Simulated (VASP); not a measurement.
# Driving VASP from ASE on BAs, part 3 of 3

Do ASE scripts that read BAs from different structure formats give one answer, and do several routes find one equilibrium volume? All runs use LDA. Left out of this account: 2 further runs (self-consistent run: it stopped with no message; fields: a reference on another mesh). The start is a cell from a database of measured crystal structures.

VASP 6.6.1; LDA; plane waves and PAW (B, As).

So far. Step 3 (A single point (LDA, through ASE)): The energy lies -0.43 meV an atom from the first script, since this cell and mesh sample the zone at other points. Step 4 (Full relaxation (LDA, through ASE)): It ends with forces that vanish by symmetry and a pressure of -0.01 GPa.

**5. Equation of state by an ASE loop (LDA) (continued)**

From OUTCAR (step 5):

```text
   ENCUT  =  420.0 eV  30.87 Ry    5.56 a.u.   5.76  5.76  5.76*2*pi/ulx,y,z

   NELECT =       8.0000    total number of electrons

 E-fermi :   6.1007

 k-point     1 :       0.0000    0.0000    0.0000
  band No.  band energies     occupation
      1      -9.3469      2.00000
      2       5.5161      1.99998
      3       5.5161      1.99998
      4       5.5161      1.99998
      5       8.6926      0.00000
      6       8.6926      0.00000
      7       8.6926      0.00000
      8       9.4799      0.00000
      9      14.5898      0.00000
    ...

  Total       -1.8056658     -1.8056658     -1.8056658     -0.0000000      0.0000000     -0.0000000
  in kB     -100.1466325   -100.1466325   -100.1466325     -0.0000000      0.0000000     -0.0000000
  external PRESSURE =    -100.1466325 kB  Pullay stress =       0.0000000 kB

 POSITION                                       TOTAL-FORCE (eV/Angst)
 -----------------------------------------------------------------------------------
      0.00000      0.00000      0.00000        -0.000000      0.000000     -0.000000
      1.72205      0.99423      0.70302         0.000000     -0.000000      0.000000
 -----------------------------------------------------------------------------------
    total drift:                                0.000001      0.000000      0.000000

  FREE ENERGIE OF THE ION-ELECTRON SYSTEM (eV)
  ---------------------------------------------------
  free  energy   TOTEN  =       -12.8513575193 eV

  energy  without entropy=      -12.8513574264  energy(sigma->0) =      -12.85135747

[... 3 parts as in an earlier step ...]

[... 13 further parts left out ...]
```

This step gave:

```
bulk modulus                  : 147.4 GPa
equilibrium volume of the fit : 13.33 Å³/atom
```

The fitted volume lies +0.02 % from the relaxed one.

**6. Relaxation driven by ASE (LDA)**

Here ASE drives the relaxation and calls VASP for forces and stress at each step.

run.py

```python
import numpy as np
from ase.calculators.vasp import Vasp
from ase import Atoms
from ase.optimize import BFGS
from ase.filters import FrechetCellFilter

atoms = Atoms(['B', 'As'],
              cell=[[0.0, 2.3885, 2.3885], [2.3885, 0.0, 2.3885], [2.3885, 2.3885, 0.0]],
              scaled_positions=[[0.0, 0.0, 0.0], [0.25, 0.25, 0.25]],
              pbc=True)

calc = Vasp(
    xc='lda',
    pp='LDA',
    prec='Accurate',
    encut=420,
    ediff=1e-06,
    nelm=100,
    ismear=-1,
    sigma=0.05,
    lreal=False,
    algo='Normal',
    nbands=10,
    lorbit=11,
    lwave=False,
    lcharg=False,
    kpar=2,
    isif=2,
    pp_version='64',
    setups={'B': '', 'As': ''},
    kpts=(9, 9, 9),
    gamma=True,
    txt='vasp.out',
)
atoms.calc = calc

BFGS(FrechetCellFilter(atoms)).run(fmax=0.02, steps=30)
print("cell (A, degrees):", np.round(atoms.cell.cellpar(), 4))
print("volume (A^3):", round(atoms.get_volume(), 4))
print("energy (eV):", round(atoms.get_potential_energy(), 6))
print("Fermi level (eV):", round(calc.get_fermi_level(), 4))
print("forces (eV/A):")
print(np.round(atoms.get_forces(), 4))
print("stress (GPa, Voigt, tension positive):", np.round(atoms.get_stress() * 160.21766, 3))
```

The projector-augmented-wave data sets are B and As (LDA family, release 64).

Run with:

```
export ASE_VASP_COMMAND="mpirun -np 2 vasp_std"
python run.py
```

The log of the run:

```text
Step     Time          Energy          fmax
BFGS:    0 --:--:--      -12.919719        0.261801
BFGS:    1 --:--:--      -12.922258        0.195607
BFGS:    2 --:--:--      -12.925359        0.004604
cell (A, degrees): [ 3.353  3.353  3.353 60.    60.    60.   ]
volume (A^3): 26.6544
energy (eV): -12.925359
Fermi level (eV): 6.9603
forces (eV/A):
[[ 0.  0.  0.]
 [-0. -0. -0.]]
stress (GPa, Voigt, tension positive): [-0.055 -0.055 -0.055 -0.    -0.    -0.   ]
```

Run time: 8.8 s. Hardware: 2 MPI ranks of AMD EPYC 9R45, shared host; peak memory 0.21 GiB; 14 s of CPU time.

ASE turned this into the INCAR:

```
ENCUT = 420.000000
SIGMA = 0.050000
EDIFF = 1.00e-06
ALGO = Normal
PREC = Accurate
ISIF = 2
ISMEAR = -1
KPAR = 2
LORBIT = 11
NBANDS = 10
NELM = 100
LCHARG = .FALSE.
LWAVE = .FALSE.
LREAL = .FALSE.
```

The KPOINTS that ASE wrote:

```
KPOINTS created by Atomic Simulation Environment
0
Gamma
9 9 9
0 0 0
```

vasp.out (the last of its runs):

```text
[... set-up lines as in an earlier step ...]
 entering main loop
       N       E                     dE             d eps       ncg     rms          rms(c)
DAV:   1     0.790271716556E+01    0.79027E+01   -0.33618E+03   708   0.597E+02
DAV:   2    -0.131960680871E+02   -0.21099E+02   -0.20442E+02   990   0.991E+01
DAV:   3    -0.136947257159E+02   -0.49866E+00   -0.49790E+00   856   0.152E+01
DAV:   4    -0.136960804228E+02   -0.13547E-02   -0.13546E-02   814   0.865E-01
DAV:   5    -0.136960825219E+02   -0.20991E-05   -0.21001E-05   846   0.353E-02    0.518E+00
DAV:   6    -0.130243760399E+02    0.67171E+00   -0.18278E+00   750   0.589E+00    0.245E+00
DAV:   7    -0.129388319213E+02    0.85544E-01   -0.21182E-01   848   0.245E+00    0.901E-01
DAV:   8    -0.129253280485E+02    0.13504E-01   -0.25156E-02   772   0.874E-01    0.103E-01
DAV:   9    -0.129253518903E+02   -0.23842E-04   -0.71123E-04   814   0.179E-01    0.593E-02
DAV:  10    -0.129253580761E+02   -0.61858E-05   -0.84709E-05   770   0.545E-02    0.143E-02
DAV:  11    -0.129253595377E+02   -0.14616E-05   -0.16756E-06   834   0.925E-03    0.132E-02
DAV:  12    -0.129253593542E+02    0.18348E-06   -0.81402E-07   434   0.406E-03
   1 F= -.12925359E+02 E0= -.12925359E+02  d E =-.174011E-06
```

OUTCAR, selected parts (step 6):

```text
   ENCUT  =  420.0 eV  30.87 Ry    5.56 a.u.   5.60  5.60  5.60*2*pi/ulx,y,z

   NELECT =       8.0000    total number of electrons

 E-fermi :   6.9603

 k-point     1 :       0.0000    0.0000    0.0000
  band No.  band energies     occupation
      1      -9.1697      2.00000
      2       6.4101      1.99997
      3       6.4101      1.99997
      4       6.4101      1.99997
      5       9.6880      0.00000
      6       9.6880      0.00000
      7       9.6880      0.00000
      8      11.3880      0.00000
      9      15.8788      0.00000
    ...

  Total        0.0092082      0.0092082      0.0092082      0.0000000      0.0000000      0.0000000
  in kB        0.5534974      0.5534974      0.5534974      0.0000000      0.0000000      0.0000000
  external PRESSURE =       0.5534974 kB  Pullay stress =       0.0000000 kB

 POSITION                                       TOTAL-FORCE (eV/Angst)
 -----------------------------------------------------------------------------------
      0.00000      0.00000      0.00000         0.000000      0.000000      0.000000
      1.18545      1.18545      1.18545        -0.000000     -0.000000     -0.000000
 -----------------------------------------------------------------------------------
    total drift:                                0.000000      0.000000      0.000000

  FREE ENERGIE OF THE ION-ELECTRON SYSTEM (eV)
  ---------------------------------------------------
  free  energy   TOTEN  =       -12.9253593542 eV

  energy  without entropy=      -12.9253591802  energy(sigma->0) =      -12.92535927

[... 4 parts as in an earlier step ...]

[... 12 further parts left out ...]
```

This step gave:

```yaml
optimizer_steps: 2
volume_after_bfgs: 13.33 Å³/atom
```

**7. Side by side**

| run | atoms | mesh | energy (eV/atom) | pressure (GPa) |
| --- | --- | --- | --- | --- |
| ASE, structure read from an extended xyz file | 2 | 9×9×9 | -6.45986 | -3.078 |
| ASE, structure read from a CIF with its space group | 8 | 6×6×6 | -6.46029 | -3.070 |

**8. Results**

* energy, ASE, structure read from an extended xyz file: -6.45986 eV/atom
* energy, ASE, structure read from a CIF with its space group: -6.46029 eV/atom
* volume from VASP's own relaxation: 13.33 Å³/atom
* volume from the fit of the ASE volume loop: 13.33 Å³/atom
* volume from BFGS in ASE: 13.33 Å³/atom

What this shows: With the structure read from a CIF with its space group, ASE's run differs from the first script by -0.4 meV an atom, on the larger cell and its own mesh. The routes to the equilibrium volume agree within 0.06 %. VASP's relaxation keeps the plane waves of its start, while ASE starts VASP afresh at each cell, and a loop at fixed shape can't relax anything but the volume.

[Lines on the potential files, build, host, timing and source positions are cut from VASP's logs without a mark.]

[Logs are printed without paths, hosts, clocks, repeated set-up lines and the standing remarks that a program may print on its own settings, such as how far it seeks lower states.]

[Hosts, paths, dates, database ids (printed as entryN), source tags and the programs' standing remarks are cut or masked in the printed files.]

[A measured line is paired with the nearest computed mode of its activity, which favours agreement.]

[In band tables of VASP the shares of atoms and orbitals are scaled to a sum of 1 inside the atoms' spheres.]
